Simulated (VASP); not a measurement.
# AgAu (R-3m) in VASP: single point with PBEsol

Aim: the single point of AgAu with PBEsol.

Everything below comes from runs of VASP 6.6.1. Logs are shortened: lines on timing, memory, paths and dates and some standing lists are left out, and cuts for length are marked.

**1. The structure**

The structure is trigonal, space group R-3m (No. 166). Conventional cell: a = 2.882 Å, b = 2.882 Å, c = 14.017 Å, α = 90.00°, β = 90.00°, γ = 120.00°. Ag (site symmetry -3m) is surrounded by 6 Au at 2.87 Å and 6 Ag at 2.88 Å. Around Au (site symmetry -3m) lie 6 Ag at 2.87 Å and 6 Au at 2.88 Å.

The cell comes from a database or a generator and needn't be the stable form of this composition.

**2. Single point, PBEsol**

The input, INCAR:

```
SYSTEM = AgAu
PREC     = Accurate       ! precision mode
ENCUT    = 520            ! plane-wave cutoff, eV
EDIFF    = 1E-6           ! SCF threshold, eV
ISMEAR   = 0              ! smearing method
SIGMA    = 0.05           ! smearing width, eV
LREAL    = .False.        ! projectors in reciprocal space
LASPH    = .True.         ! aspherical terms in the spheres
NELM     = 60             ! most SCF steps
ALGO     = Fast           ! electronic algorithm
ISIF     = 2              ! what is computed and relaxed
LWAVE    = .False.        ! write WAVECAR
LCHARG   = .False.        ! write CHGCAR
GGA      = PS             ! functional
NBANDS   = 18             ! bands
```

The input, KPOINTS:

```
regular mesh
0
Gamma
  14 14 14
  0 0 0
```

The input, POSCAR:

```
AgAu
1.0
    1.4411108058      0.8320257116      4.6724888732
   -1.4411108058      0.8320257116      4.6724888732
    0.0000000000     -1.6640514233      4.6724888732
Ag Au
1 1
Direct
    0.0000000000      0.0000000000      0.0000000000
    0.5000000000      0.5000000000      0.5000000000
```

Potentials or basis: VASP PAW PBE potentials, release 64 (Ag, Au).

On the command line:

```console
cat potpaw_PBE.64/Ag/POTCAR potpaw_PBE.64/Au/POTCAR > POTCAR
mpirun -np 1 vasp_std > vasp.out
```

OUTCAR:

```text
SYSTEM = AgAu
   PREC = Accurate
   ENCUT = 520
   EDIFF = 1E-6
   ISMEAR = 0
   LREAL = .False.
   LASPH = .True.
   NELM = 60
   ISIF = 2
   GGA = PS

 ion  position               nearest neighbor table
   1  0.000  0.000  0.000-   2 2.87   2 2.87   2 2.87   2 2.87   2 2.87   2 2.87
   2  0.500  0.500  0.500-   1 2.87   1 2.87   1 2.87   1 2.87   1 2.87   1 2.87

  LATTYP: Found a trigonal (rhomboedric) cell.
 ALAT       =     4.9599616339
 COS(alpha) =     0.8311628119

  Lattice vectors:

 A1 = (   1.4411108058,   0.8320257116,   4.6724888732)
 A2 = (  -1.4411108058,   0.8320257116,   4.6724888732)
 A3 = (   0.0000000000,  -1.6640514233,   4.6724888732)

Analysis of symmetry for initial positions (statically):
=====================================================================
 Subroutine PRICEL returns:
 Original cell was already a primitive cell.

 Routine SETGRP: Setting up the symmetry group for a
 trigonal (rhombohedral) supercell.

 Subroutine GETGRP returns: Found 12 space group operations
 (whereof 12 operations were pure point group operations)
 out of a pool of 12 trial point group operations.

The static configuration has the point symmetry D_3d.

Analysis of symmetry for dynamics (positions and initial velocities):
=====================================================================
 Subroutine PRICEL returns:
 Original cell was already a primitive cell.

 Routine SETGRP: Setting up the symmetry group for a
 trigonal (rhombohedral) supercell.

 Subroutine GETGRP returns: Found 12 space group operations
 (whereof 12 operations were pure point group operations)
 out of a pool of 12 trial point group operations.

The dynamic configuration has the point symmetry D_3d.

 Subroutine INISYM returns: Found 12 space group operations
 (whereof 12 operations are pure point group operations),
 and found     1 'primitive' translations

----------------------------------------------------------------------------------------

                                     Primitive cell

  volume of cell :      33.6150

  direct lattice vectors                    reciprocal lattice vectors
     1.441110806  0.832025712  4.672488873     0.346954584  0.200314322  0.071339567
    -1.441110806  0.832025712  4.672488873    -0.346954584  0.200314322  0.071339567
     0.000000000 -1.664051423  4.672488873     0.000000000 -0.400628645  0.071339567

  length of vectors
     4.959961634  4.959961634  4.959961634     0.406930762  0.406930762  0.406930762

  position of ions in fractional coordinates (direct lattice)
     0.000000000  0.000000000  0.000000000
     0.500000000  0.500000000  0.500000000

  ion indices of the primitive-cell ions
   primitive index   ion index
                 1           1
                 2           2

----------------------------------------------------------------------------------------

 KPOINTS: regular mesh

Automatic generation of k-mesh.
 Grid dimensions read from file:
 generate k-points for:   14   14   14

 Generating k-lattice:

  Cartesian coordinates                     Fractional coordinates (reciprocal lattice)
     0.024782470  0.014308166  0.005095683     0.071428571  0.000000000  0.000000000
    -0.024782470  0.014308166  0.005095683     0.000000000  0.071428571  0.000000000
     0.000000000 -0.028616332  0.005095683     0.000000000  0.000000000  0.071428571

  Length of vectors
     0.029066483  0.029066483  0.029066483

  Shift w.r.t. Gamma in fractional coordinates (k-lattice)
     0.000000000  0.000000000  0.000000000

 Subroutine IBZKPT returns following result:
 ===========================================

 Found    288 irreducible k-points:

 Following reciprocal coordinates:
            Coordinates               Weight
  0.000000  0.000000  0.000000      1.000000
  0.071429  0.000000  0.000000      6.000000
  0.142857  0.000000 -0.000000      6.000000
  0.214286  0.000000  0.000000      6.000000
  0.285714  0.000000  0.000000      6.000000
  0.357143  0.000000 -0.000000      6.000000
[... 16 lines left out ...]
  0.214286  0.142857 -0.000000     12.000000
  0.285714  0.142857  0.000000     12.000000
 [... further k-points ...]
   k-points           NKPTS =    288   k-points in BZ     NKDIM =    288   number of bands    NBANDS=     18
   number of dos      NEDOS =    301   number of ions     NIONS =      2
   total plane-waves  NPLWV =  64000
   dimension x,y,z NGX =    40 NGY =   40 NGZ =   40
   dimension x,y,z NGXF=    80 NGYF=   80 NGZF=   80
   ions per type =               1   1
   NGX,Y,Z   is equivalent  to a cutoff of  13.41, 13.41, 13.41 a.u.
   NGXF,Y,Z  is equivalent  to a cutoff of  26.81, 26.81, 26.81 a.u.
 SYSTEM =  AgAu
   PREC   = accura    normal or accurate (medium, high low for compatibility)
   ISTART =      0    job   : 0-new  1-cont  2-samecut
   ICHARG =      2    charge: 1-file 2-atom 10-const
   ISPIN  =      1    spin polarized calculation?
   LNONCOLLINEAR =      F non collinear calculations
   LSORBIT =      F    spin-orbit coupling
   LASPH  =      T    aspherical Exc in radial PAW
   ENCUT  =  520.0 eV  38.22 Ry    6.18 a.u.   9.22  9.22  9.22*2*pi/ulx,y,z
   NELM   =     60;   NELMIN=  2; NELMDL= -5     # of ELM steps
   EDIFF  = 0.1E-05   stopping-criterion for ELM
   LREAL  =      F    real-space projection
   EDIFFG = 0.1E-04   stopping-criterion for IOM
   NSW    =      0    number of steps for IOM
   IBRION =     -1    ionic relax: 0-MD 1-quasi-New 2-CG
   NFREE  =      0    steps in history (QN), initial steepest desc. (CG)
   ISIF   =      2    stress and relaxation
   ISYM   =      2    0-nonsym 1-usesym 2-fastsym
   POTIM  = 0.5000    time-step for ionic-motion
   TEBEG  =    0.0;   TEEND  =   0.0 temperature during run
   PSTRESS=    0.0 pullay stress
   NELECT =      22.0000    total number of electrons
   NUPDOWN=      -1.0000    fix difference up-down
   EMIN   =  10.00;   EMAX   =-10.00  energy-range for DOS
   EFERMI =   0.00;   METHOD = LEGACY
   ISMEAR =     0;   SIGMA  =   0.05  broadening in eV -4-tet -1-fermi 0-gaus
   EFERMI_NEDOS =   21; number of points for ismear=-14 and -15
   IALGO  =     68    algorithm
   IMIX   =      4    mixing-type and parameters
     AMIX     =   0.40;   BMIX     =  1.00
     AMIX_MAG =   1.60;   BMIX_MAG =  1.00
  volume/ion in A,a.u.               =      16.81       113.42
  Fermi-wavevector in a.u.,A,eV,Ry     =   1.421361  2.685984 27.487417  2.020268
  Thomas-Fermi vector in A             =   2.542179
   LORBIT       =      0    0 simple, 1 ext, 2 COOP (PROOUT), +10 PAW based schemes
   GGA     = PS    functional components
   LHFCALC =     F    Hartree Fock is set to
   AEXX    =    0.0000 exact exchange contribution
   IVDW    =     0    specifies the selected vdW correction
   LEPSILON=     F    determine dielectric tensor
   LRPA    =     F    only Hartree local field effects (RPA)
 non-spin polarized calculation
 RMM-DIIS sequential band-by-band and
 Gauss-broadening in eV      SIGMA  =   0.05
  energy-cutoff  :      520.00
  volume of cell :       33.62
 maximum number of plane-waves:       928
 NGX is ok and might be reduce to    40
   NGX = 19   NGY = 19   NGZ = 19

 number of electron      22.0000002 magnetization

 Free energy of the ion-electron system (eV)
  ---------------------------------------------------
  ext. energy  EPLUGINS =         0.00000000
  ---------------------------------------------------
  free energy    TOTEN  =        -7.31981303 eV

  energy without entropy =       -7.31902589  energy(sigma->0) =       -7.31941946

 E-fermi :   8.9543     XC(G=0): -12.7341

 val. band max:        8.9463785740   @ k =  -0.4286   0.2857   0.0714
 cond. band min:       8.9682145268   @ k =   0.2857   0.2857   0.0714
 fundamental gap:      0.0218359527
 Fermi energy:         8.9542927747

 k-point     1 :       0.0000    0.0000    0.0000
  band No.  band energies     occupation
      1      -0.1965      2.00000
      2       2.1520      2.00000
      3       4.0982      2.00000
      4       4.0982      2.00000
      5       4.1972      2.00000
      6       4.1972      2.00000
[... 10 lines left out ...]
     17      26.4318      0.00000
     18      28.0138      0.00000

 k-point     2 :       0.0714    0.0000    0.0000
  band No.  band energies     occupation
      1      -0.0363      2.00000
      2       2.2603      2.00000
      3       4.0437      2.00000
      4       4.1281      2.00000
      5       4.1649      2.00000
      6       4.2690      2.00000
[... 10 lines left out ...]
     17      26.1819      0.00000
     18      27.1430      0.00000

 k-point     3 :       0.1429    0.0000   -0.0000
  band No.  band energies     occupation
      1       0.4263      2.00000
      2       2.5573      2.00000
      3       3.8942      2.00000
      4       3.9506      2.00000
      5       4.3356      2.00000
      6       4.4159      2.00000
[... 10 lines left out ...]
     17      25.5306      0.00000
     18      25.5925      0.00000

 k-point     4 :       0.2143    0.0000    0.0000
  band No.  band energies     occupation
      1       1.1248      2.00000
      2       2.9254      2.00000
      3       3.7274      2.00000
      4       3.7455      2.00000
      5       4.5229      2.00000
      6       4.5412      2.00000
[... 375 lines left out ...]
      4       4.0206      2.00000
      5       4.3022      2.00000
      6       4.3853      2.00000
[... 10 lines left out ...]
     17      24.9905      0.00000
     18      25.3045      0.00000

 k-point    23 :       0.2143    0.1429   -0.0000
  band No.  band energies     occupation
      1       0.9114      2.00000
      2       2.7756      2.00000
      3       3.7580      2.00000
      4       3.9053      2.00000
      5       4.4098      2.00000
      6       4.4905      2.00000
[... 10 lines left out ...]
     17      25.0931      0.00000
     18      26.2794      0.00000

 k-point    24 :       0.2857    0.1429    0.0000
  band No.  band energies     occupation
      1       1.5744      2.00000
      2       3.1347      2.00000
      3       3.5630      2.00000
      4       3.7087      2.00000
      5       4.2179      2.00000
      6       4.4348      2.00000
[... 10 lines left out ...]
     17      24.1542      0.00000
     18      27.1382      0.00000

 [... further k-points ...]

------------------------ aborting loop because EDIFF is reached ----------------------------------------

  FORCE on cell =-STRESS in cart. coord.  units (eV):
  Direction    XX          YY          ZZ          XY          YZ          ZX
  --------------------------------------------------------------------------------------
  -------------------------------------------------------------------------------------
  Total       -0.0508771     -0.0508771     -0.0610322     -0.0000000      0.0000000      0.0000000
  in kB       -2.4249292     -2.4249292     -2.9089457     -0.0000000      0.0000000      0.0000000
  external PRESSURE =      -2.5862681 kB  Pullay stress =       0.0000000 kB

 VOLUME and BASIS-vectors are now :
 -----------------------------------------------------------------------------
  energy-cutoff  :      520.00
  volume of cell :       33.62
      direct lattice vectors                 reciprocal lattice vectors
     1.441110806  0.832025712  4.672488873     0.346954584  0.200314322  0.071339567
    -1.441110806  0.832025712  4.672488873    -0.346954584  0.200314322  0.071339567
     0.000000000 -1.664051423  4.672488873     0.000000000 -0.400628645  0.071339567

 POSITION                                       TOTAL-FORCE (eV/Angst)
 -----------------------------------------------------------------------------------
      0.00000      0.00000      0.00000         0.000000     -0.000000      0.000000
      0.00000     -0.00000      7.00873        -0.000000      0.000000     -0.000000
 -----------------------------------------------------------------------------------
    total drift:                               -0.000000     -0.000000     -0.000000

  FREE ENERGIE OF THE ION-ELECTRON SYSTEM (eV)
  ---------------------------------------------------
  free  energy   TOTEN  =        -7.3198130343 eV

  energy  without entropy=       -7.3190258935  energy(sigma->0) =       -7.31941946
```

It took 3.1 min on 1 thread of Intel Xeon 6975P-C (Granite Rapids), shared host; peak memory 0.39 GiB.

Results:

| Property | Result |
| --- | --- |
| Free energy | -7.3198 eV |
| Pressure | -0.3 GPa |
| Band gap on the k mesh | none (metal or under the smearing width) |

Levels at points of the mesh, in eV from the Fermi level:
```csv
k point,band 7,band 8,band 9,band 10,band 11,band 12,band 13,band 14,band 15,band 16
"(0.00, 0.00, 0.00)",-4.74,-3.49,-3.49,-2.35,-2.35,-0.72,3.57,14.41,15.32,17.48
"(0.50, 0.00, 0.00)",-4.00,-3.47,-2.91,-1.83,0.74,1.20,5.79,5.88,11.05,11.95
"(0.50, 0.50, 0.00)",-2.59,-2.33,-2.07,-1.79,-0.80,1.24,3.17,6.71,10.26,10.43
"(0.50, 0.50, 0.50)",-4.39,-4.39,-3.66,-3.66,-2.97,-2.97,11.07,11.73,15.43,16.73
```

Caveat: the PAW data sets were made with another functional, which shifts forces and pressure a little.
